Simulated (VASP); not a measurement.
# Hf32AlO64 (a cell with a defect) in VASP: single point with PBE

Aim: the single point of Hf32AlO64 (a cell with a defect) with PBE.

All numbers are computed with VASP 6.6.1; they aren't measurements. Logs are shortened: lines on timing, memory, paths and dates and some standing lists are left out, and cuts for length are marked.

### Step 1. The cell of the first run

The cell holds a defect, 97 atoms: a = 10.589 Å, b = 11.438 Å, c = 10.203 Å, α = 90.00°, β = 90.00°, γ = 62.43°.

### Step 2. Single point, PBE

INCAR reads:

```
SYSTEM = Hf32AlO64
  ALGO = Normal
  EDIFF = 1E-6
  ENCUT = 520
  GGA = PE
  GGA_COMPAT = .FALSE.
  ISIF = 2
  ISMEAR = -1
  LASPH = .TRUE.
  LCHARG = .FALSE.
  LREAL = Auto
  LWAVE = .FALSE.
  NBANDS = 408
  NCORE = 4
  NELECT = 706.0
  NELM = 120
  PREC = Accurate
  SIGMA = 0.01
```

KPOINTS reads:

```
Automatic mesh
0
Gamma
  1 1 1
  0.25 0.25 0.25
```

POSCAR reads:

```
Hf32AlO64
1.0
   10.5886410500      0.0000000000      0.0000000000
    5.2943205200     10.1394069600      0.0000000000
    0.0000000000      0.0000000000     10.2034546700
Hf O Al
32 64 1
Direct
    0.2002514800      0.6339646700      0.1195410500
    0.4549564300      0.1456695400      0.1196392600
    0.1333396000      0.1350568900      0.3689144900
    0.4126194800      0.6330194700      0.3687481000
    0.0836118000      0.3655101300      0.1176580300
    0.3320025700      0.8685905600      0.1238345200
    0.0454788300      0.8636210600      0.3687603600
    0.3091843800      0.3620308100      0.3648154300
    0.2008251400      0.6331588500      0.6193033100
    0.4516370600      0.1332855100      0.6356983400
    0.1683505200      0.1326486400      0.8708811000
    0.4156144100      0.6365014800      0.8702738200
    0.0831576500      0.3669131800      0.6209220600
    0.3299525600      0.8679336700      0.6219552300
    0.0500385200      0.8678070800      0.8684261700
    0.2991567600      0.3706510500      0.8711529600
    0.7034416100      0.6304564700      0.1149800000
    0.9440003200      0.1325601500      0.1158130100
    0.6548760500      0.1354269100      0.3595031500
    0.9265773900      0.6230197800      0.3687335400
    0.5847247700      0.3740876800      0.1162481700
    0.8353161600      0.8660706000      0.1179823900
    0.5730956200      0.8348962800      0.3724811900
    0.7927582000      0.3677978500      0.3713424900
    0.7020335200      0.6298327600      0.6228838600
    0.9414538600      0.1366911900      0.6250130100
    0.6687118400      0.1333751800      0.8723601400
    0.9186812500      0.6355810300      0.8682982300
    0.5810691300      0.3661323700      0.6190547200
    0.8301721700      0.8686852100      0.6162381700
    0.5504214300      0.8681406400      0.8719457300
    0.8012523900      0.3681525800      0.8677809600
    0.1585343100      0.0337298400      0.1905900400
    0.4144860800      0.5461768500      0.1845547800
    0.0407409800      0.0322378000      0.4457147600
    0.3005782600      0.5333963000      0.4406683100
    0.0007314800      0.7284832000      0.2437992700
    0.2428391500      0.2255467000      0.2486509500
    0.0206779000      0.7280658600      0.4933913600
    0.2809888500      0.2139345200      0.4908375800
    0.2484875200      0.7722938800      0.4939360200
    0.4996642700      0.2639399600      0.4971135100
    0.2277908200      0.7715528600      0.2459815100
    0.4805235900      0.2983713800      0.2314605900
    0.2013531800      0.4643773900      0.1894215100
    0.4516949700      0.9740495200      0.2121702500
    0.0903705500      0.4562258400      0.4414799200
    0.3320209600      0.9760255200      0.4288407800
    0.1635077500      0.0355683800      0.6899567300
    0.4152432800      0.5359075600      0.6908437600
    0.0482871100      0.0363468400      0.9366428000
    0.2982595500      0.5378159700      0.9399128300
   -0.0010652500      0.7320421100      0.7424205000
    0.2500662900      0.2324557600      0.7451175300
    0.0199625000      0.7324281600      0.9933120400
    0.2700585900      0.2352316900      0.9960685400
    0.2499240400      0.7733872900      0.9959023500
    0.5024264000      0.2722884300      0.9905232200
    0.2302275600      0.7714085600      0.7436465200
    0.4807977400      0.2720968100      0.7468367900
    0.1998332600      0.4658487300      0.6899890900
    0.4425896900      0.9684528200      0.6988413600
    0.0831828500      0.4675932600      0.9406920000
    0.3342672500      0.9701814700      0.9514814300
    0.6688772700      0.0377953600      0.1828697400
    0.9186732800      0.5308258100      0.1899635000
    0.5581486000      0.0081422000      0.4616813100
    0.7976641800      0.5346128600      0.4386614800
    0.5015871900      0.7307726800      0.2468742300
    0.7495777900      0.2308287600      0.2436159200
    0.5171149200      0.7281620000      0.4999680100
    0.7655875800      0.2329176500      0.4966215200
    0.7602799800      0.7567468400      0.4950877800
    0.9912194000      0.2729374200      0.4976428600
    0.7367308300      0.7636098200      0.2418500200
    0.9727494200      0.2690579400      0.2435553700
    0.6997281400      0.4685513200      0.1915857100
    0.9502144000      0.9640521700      0.1905330000
    0.5801180200      0.4660524000      0.4398951200
    0.8271217400      0.9646904300      0.4373111200
    0.6651946900      0.0333349100      0.6965580200
    0.9175228400      0.5315443600      0.6910922500
    0.5520595900      0.0345028600      0.9417559000
    0.8012352400      0.5349787900      0.9390372300
    0.4974976600      0.7332735500      0.7468285000
    0.7487036400      0.2313430300      0.7453775500
    0.5192289200      0.7352017700      0.9981466500
    0.7684206800      0.2351939200      0.9924459400
    0.7527439900      0.7690952600      0.9929535500
    1.0022926600      0.2679843000      0.9949500200
    0.7292298900      0.7687309800      0.7435556900
    0.9813145500      0.2692189200      0.7458949600
    0.7012317200      0.4635725800      0.6889186300
    0.9469286100      0.9660721700      0.6902299700
    0.5849449100      0.4711004000      0.9367481300
    0.8365804700      0.9676503500      0.9429092900
    0.4015822300      0.0931034400      0.3602089300
```

Potentials or basis: VASP PAW PBE potentials, release 64 (Hf_pv, O, Al).

Run with:

```
cat potpaw_PBE.64/Hf_pv/POTCAR potpaw_PBE.64/O/POTCAR potpaw_PBE.64/Al/POTCAR > POTCAR
mpirun -np 4 vasp_std > vasp.out
```

OUTCAR:

```text
SYSTEM = Hf32AlO64
   EDIFF = 1E-6
   ENCUT = 520
   GGA = PE
   ISIF = 2
   ISMEAR = -1
   LASPH = .TRUE.
   LREAL = Auto
   NELECT = 706.0
   NELM = 120
   PREC = Accurate

 ion  position               nearest neighbor table
   1  0.200  0.634  0.120-  45 2.06  34 2.12  55 2.14  52 2.14  43 2.16  37 2.26  57 2.28   4 3.39
                            12 3.43   7 3.47  15 3.51  22 3.53   6 3.55  16 3.70   8 3.73  21 3.77
   2  0.455  0.146  0.120-  65 2.12  56 2.15  83 2.18  58 2.18  46 2.19  44 2.21  38 2.39  97 2.65
                            19 3.20  27 3.35   8 3.35  16 3.44  21 3.47   5 3.55  31 3.81  22 3.81
   3  0.133  0.135  0.369-  35 2.01  74 2.07  33 2.11  76 2.11  48 2.14  38 2.24  40 2.47  97 2.65
                            18 3.28  26 3.30  24 3.35   5 3.54  13 3.55   7 3.63   6 3.75  14 3.80
   4  0.413  0.633  0.369-  79 2.05  36 2.12  34 2.12  41 2.15  69 2.16  43 2.24  71 2.31   1 3.39
                             9 3.40  23 3.44   6 3.48  14 3.53   7 3.55  21 3.71   8 3.74  29 3.74
   5  0.084  0.366  0.118-  66 2.03  90 2.11  63 2.15  45 2.16  38 2.17  56 2.22  76 2.33  16 3.42
                             8 3.46  11 3.47   3 3.54   2 3.55  18 3.60  20 3.67  28 3.75  17 3.75
   6  0.332  0.869  0.124-  33 2.05  64 2.11  57 2.13  69 2.16  87 2.26  43 2.27  46 2.30  31 3.46
                             4 3.48  23 3.49  12 3.51   1 3.55  17 3.60  11 3.73   3 3.75  18 3.81
   7  0.045  0.864  0.369-  35 2.06  39 2.11  43 2.13  78 2.14  80 2.17  37 2.22  41 2.29  22 3.38
                            30 3.38   1 3.47   9 3.49  20 3.52   4 3.55   3 3.63  18 3.77  26 3.82
   8  0.309  0.362  0.365-  36 2.07  44 2.11  45 2.15  47 2.20  42 2.25  40 2.25  38 2.31  97 2.76
                             2 3.35  19 3.37   5 3.46  13 3.53  10 3.62   1 3.73   4 3.74  20 3.76
   9  0.201  0.633  0.619-  61 2.05  39 2.13  50 2.14  36 2.15  59 2.16  41 2.27  53 2.28   4 3.40
[... 13 lines left out ...]
  16  0.299  0.371  0.871-  52 2.03  56 2.14  60 2.14  63 2.15  61 2.16  58 2.27  54 2.28   5 3.42
                            10 3.42  13 3.44   2 3.44  11 3.58  27 3.58   1 3.70   9 3.72  28 3.76
  17  0.703  0.630  0.115-  77 2.03  84 2.11  87 2.12  75 2.15  66 2.16  89 2.26  69 2.33  23 3.36
                            28 3.41  31 3.48  20 3.48  22 3.56   6 3.60  32 3.68  21 3.69   5 3.75
  18  0.944  0.133  0.116-  78 2.05  88 2.10  33 2.15  51 2.16  76 2.16  70 2.25  90 2.28   3 3.28
                            11 3.45  32 3.49  21 3.52  24 3.55   5 3.60  15 3.70  22 3.72   7 3.77
  19  0.655  0.135  0.360-  65 2.09  80 2.12  42 2.14  70 2.15  44 2.32  67 2.37  72 2.41  97 2.94
                             2 3.20   8 3.37  21 3.51  10 3.55  29 3.56  24 3.58  22 3.71  30 3.79
  20  0.927  0.623  0.369-  47 2.03  66 2.13  37 2.14  73 2.15  68 2.16  39 2.27  75 2.30  23 3.39
                            17 3.48  25 3.49   7 3.52  30 3.56  22 3.57  13 3.67   5 3.67   8 3.76
  21  0.585  0.374  0.116-  44 2.06  34 2.08  77 2.11  95 2.14  58 2.17  70 2.18  88 2.25  24 3.39
                            32 3.40   2 3.47  19 3.51  27 3.51  18 3.52  12 3.68  17 3.69   4 3.71
  22  0.835  0.866  0.118-  65 2.05  89 2.13  78 2.13  96 2.13  37 2.15  55 2.24  75 2.28   7 3.38
                            15 3.42  28 3.47   1 3.53  17 3.56  20 3.57  27 3.71  19 3.71  18 3.72
  23  0.573  0.835  0.372-  75 2.03  71 2.05  69 2.11  67 2.12  73 2.16  46 2.23  48 2.37  97 2.66
                            25 3.31  17 3.36  20 3.39   4 3.44   6 3.49  14 3.51  30 3.84
  24  0.793  0.368  0.371-  68 2.05  79 2.12  72 2.12  77 2.15  76 2.15  70 2.24  74 2.27   3 3.35
                            29 3.38  21 3.39  26 3.51  18 3.55  19 3.58  25 3.72   4 3.76  17 3.76
  25  0.702  0.630  0.623-  93 2.02  91 2.13  82 2.14  71 2.15  68 2.17  73 2.24  85 2.31  23 3.31
                            28 3.42  20 3.49  31 3.52  30 3.57  14 3.61  32 3.66  24 3.72  13 3.75
  26  0.941  0.137  0.625-  94 2.04  72 2.12  92 2.14  35 2.17  49 2.19  86 2.19  74 2.27   3 3.30
                            32 3.42  11 3.46  29 3.49  24 3.51  13 3.58  15 3.70  30 3.76   7 3.82
  27  0.669  0.133  0.872-  96 2.04  58 2.12  86 2.13  81 2.14  83 2.14  88 2.26  60 2.28  10 3.33
                             2 3.35  21 3.51  29 3.51  32 3.56  16 3.58  22 3.71  30 3.76  15 3.77
  28  0.919  0.636  0.868-  63 2.04  53 2.11  89 2.13  82 2.17  84 2.17  55 2.26  91 2.27  17 3.41
                            25 3.42  22 3.47  30 3.51  15 3.52  31 3.56  13 3.73   5 3.75  16 3.76
  29  0.581  0.366  0.619-  50 2.06  42 2.14  79 2.15  86 2.16  93 2.16  72 2.22  60 2.25  24 3.38
                            32 3.45  26 3.49  27 3.51  10 3.52  19 3.56   4 3.74   9 3.76  12 3.77
  30  0.830  0.869  0.616-  81 2.06  80 2.12  73 2.14  94 2.15  53 2.17  39 2.29  91 2.30   7 3.38
                            15 3.47  28 3.51  20 3.56  25 3.57   9 3.59  10 3.75  27 3.76  26 3.76
[... 376 lines left out ...]
   NELECT =     706.0000    total number of electrons
   NUPDOWN=      -1.0000    fix difference up-down
   EMIN   =  10.00;   EMAX   =-10.00  energy-range for DOS
   EFERMI =   0.00;   METHOD = LEGACY
   ISMEAR =    -1;   SIGMA  =   0.01  broadening in eV -4-tet -1-fermi 0-gaus
   EFERMI_NEDOS =   21; number of points for ismear=-14 and -15
   IALGO  =     38    algorithm
   IMIX   =      4    mixing-type and parameters
     AMIX     =   0.40;   BMIX     =  1.00
     AMIX_MAG =   1.60;   BMIX_MAG =  1.00
  volume/ion in A,a.u.               =      11.29        76.21
  Fermi-wavevector in a.u.,A,eV,Ry     =   1.414088  2.672239 27.206814  1.999644
  Thomas-Fermi vector in A             =   2.535666
   LORBIT       =      0    0 simple, 1 ext, 2 COOP (PROOUT), +10 PAW based schemes
   GGA     = PE    functional components
   LHFCALC =     F    Hartree Fock is set to
   AEXX    =    0.0000 exact exchange contribution
   IVDW    =     0    specifies the selected vdW correction
   LEPSILON=     F    determine dielectric tensor
   LRPA    =     F    only Hartree local field effects (RPA)
 non-spin polarized calculation
  energy-cutoff  :      520.00
  volume of cell :     1095.47
 maximum number of plane-waves:     29493
 NGX is ok and might be reduce to    80
   NGX = 39   NGY = 43   NGZ = 37

 number of electron     706.0000004 magnetization

 Free energy of the ion-electron system (eV)
  ---------------------------------------------------
  ext. energy  EPLUGINS =         0.00000000
  ---------------------------------------------------
  free energy    TOTEN  =      -979.70504685 eV

  energy without entropy =     -979.70504685  energy(sigma->0) =     -979.70504685

 E-fermi :   6.3960     XC(G=0): -11.6104

 val. band max:        6.1392161432   @ k =   0.2500   0.2500   0.2500
 cond. band min:       7.6786502978   @ k =  -0.2500  -0.2500   0.2500
 fundamental gap:      1.5394341545
 Fermi energy:         6.3960196353

 k-point     1 :       0.2500    0.2500    0.2500
  band No.  band energies     occupation
      1     -26.2736      2.00000
      2     -26.2607      2.00000
      3     -26.2473      2.00000
      4     -26.2215      2.00000
      5     -26.2098      2.00000
      6     -26.2086      2.00000
[... 1461 lines left out ...]
    364       8.1761      0.00000
    365       8.2012      0.00000
 [bands above 365 left out]

------------------------ aborting loop because EDIFF is reached ----------------------------------------

  FORCE on cell =-STRESS in cart. coord.  units (eV):
  Direction    XX          YY          ZZ          XY          YZ          ZX
  --------------------------------------------------------------------------------------
  -------------------------------------------------------------------------------------
  Total      -11.7471349    -16.9088192    -15.7924831      1.2333162     -1.3303663     -3.0204485
  in kB      -17.1807658    -24.7299844    -23.0972877      1.8037859     -1.9457266     -4.4175553
  external PRESSURE =     -21.6693460 kB  Pullay stress =       0.0000000 kB

 VOLUME and BASIS-vectors are now :
 -----------------------------------------------------------------------------
  energy-cutoff  :      520.00
  volume of cell :     1095.47
      direct lattice vectors                 reciprocal lattice vectors
    10.588641050  0.000000000  0.000000000     0.094440825 -0.049312549  0.000000000
     5.294320520 10.139406960  0.000000000     0.000000000  0.098625097  0.000000000
     0.000000000  0.000000000 10.203454670     0.000000000  0.000000000  0.098006022

 POSITION                                       TOTAL-FORCE (eV/Angst)
 -----------------------------------------------------------------------------------
      5.47680      6.42803      1.21973         0.083976     -0.015514     -0.035526
      5.58859      1.47700      1.22073         0.087058     -0.018980     -0.087734
      2.12692      1.36940      3.76420        -0.092578      0.001803     -0.061004
      7.72049      6.41844      3.76250        -0.076985     -0.023403     -0.041194
      2.82046      3.70606      1.20052         0.072954      0.022710     -0.047283
      8.11405      8.80699      1.26354         0.015186     -0.009508     -0.047374
[... 89 lines left out ...]
     13.98130      9.81140      9.62093         0.027771      0.017900      0.008460
      4.74513      0.94401      3.67538         0.008775      0.027392     -0.032119
 -----------------------------------------------------------------------------------
    total drift:                               -0.000399     -0.002039      0.006094

  FREE ENERGIE OF THE ION-ELECTRON SYSTEM (eV)
  ---------------------------------------------------
  free  energy   TOTEN  =      -979.7050468513 eV

  energy  without entropy=     -979.7050468513  energy(sigma->0) =     -979.70504685
```

Wall time 18 min (4 MPI ranks of AMD EPYC 7R43 (Zen 3), shared host); peak memory 0.55 GiB.

What came out:

- Free energy: -979.7050 eV
- Largest force: 0.125 eV/Å

Forces in eV/Å, atoms in the order of the input:
```
Hf   0.084 -0.016 -0.036
Hf   0.087 -0.019 -0.088
Hf  -0.093  0.002 -0.061
Hf  -0.077 -0.023 -0.041
Hf   0.073  0.023 -0.047
Hf   0.015 -0.010 -0.047
Hf  -0.054  0.002 -0.037
Hf   0.014  0.021 -0.065
Hf   0.054 -0.021 -0.029
Hf   0.062 -0.022  0.015
Hf  -0.071 -0.006 -0.006
Hf  -0.059 -0.014 -0.020
Hf   0.035  0.053 -0.010
Hf   0.033 -0.013  0.029
Hf  -0.053  0.020 -0.023
Hf  -0.057  0.017 -0.015
Hf   0.062 -0.019 -0.036
Hf   0.053 -0.019 -0.019
Hf   0.041 -0.016 -0.030
Hf  -0.057  0.001 -0.021
Hf   0.005 -0.020  0.012
Hf   0.059  0.032 -0.033
Hf  -0.008 -0.040 -0.019
Hf  -0.070  0.031 -0.031
Hf   0.075 -0.018 -0.024
Hf   0.018 -0.018 -0.020
Hf  -0.064 -0.016 -0.029
Hf  -0.057 -0.024 -0.025
Hf   0.055 -0.001 -0.039
Hf   0.057  0.006 -0.018
Hf  -0.055  0.020 -0.027
Hf  -0.072  0.022 -0.025
O   -0.027 -0.009  0.022
O   -0.056 -0.016  0.030
O    0.054  0.005 -0.017
O    0.047  0.011  0.017
O    0.010  0.048  0.026
O   -0.013  0.055  0.014
O    0.014  0.046  0.005
O   -0.002  0.072  0.084
O    0.008 -0.050  0.027
O   -0.003 -0.008  0.032
O   -0.001 -0.030  0.030
O    0.011 -0.027  0.007
O   -0.035  0.015  0.012
O   -0.007 -0.008 -0.027
O    0.005  0.026  0.017
O   -0.045  0.002  0.037
O   -0.010 -0.035  0.004
O   -0.034 -0.019 -0.004
O    0.029 -0.017  0.009
O    0.034 -0.019  0.006
O   -0.011  0.033  0.024
O    0.012  0.019  0.006
O    0.001  0.041  0.018
O   -0.016  0.057  0.029
O    0.000 -0.047  0.008
O   -0.005 -0.033  0.016
O   -0.007 -0.034  0.024
O   -0.016 -0.062  0.010
O   -0.036  0.024  0.012
O   -0.007  0.021  0.003
O    0.033  0.026  0.001
O    0.007  0.008 -0.003
O   -0.043 -0.023  0.036
O   -0.024 -0.024  0.003
O   -0.004 -0.035 -0.007
O    0.021 -0.031  0.003
O    0.016  0.057  0.042
O    0.000  0.058 -0.002
O    0.014  0.047  0.004
O    0.017  0.060  0.052
O   -0.030 -0.012  0.002
O    0.005 -0.068 -0.007
O   -0.027 -0.041  0.021
O   -0.008 -0.088  0.074
O   -0.030  0.011 -0.005
O   -0.035  0.012  0.004
O    0.036  0.007  0.000
O    0.049  0.011  0.016
O   -0.021 -0.004  0.009
O   -0.029 -0.017 -0.001
O    0.032 -0.016 -0.017
O    0.025 -0.013  0.013
O   -0.011  0.033  0.029
O    0.021  0.030  0.009
O    0.018  0.037  0.014
O    0.010  0.034  0.020
O    0.007 -0.039  0.023
O    0.016 -0.035  0.017
O    0.002 -0.046  0.016
O   -0.017 -0.038  0.015
O   -0.015  0.026  0.011
O   -0.029  0.030  0.001
O    0.029  0.026  0.019
O    0.028  0.018  0.008
Al   0.009  0.027 -0.032
```

Caveat: the k points lie up to 0.67 Å⁻¹ apart; the cell carries a net charge on a neutralising background, which shifts energy and pressure; the cell is charged against a uniform background, so pressure and absolute levels hang on convention; spin-orbit coupling is left out, which moves the levels of the heavy elements.
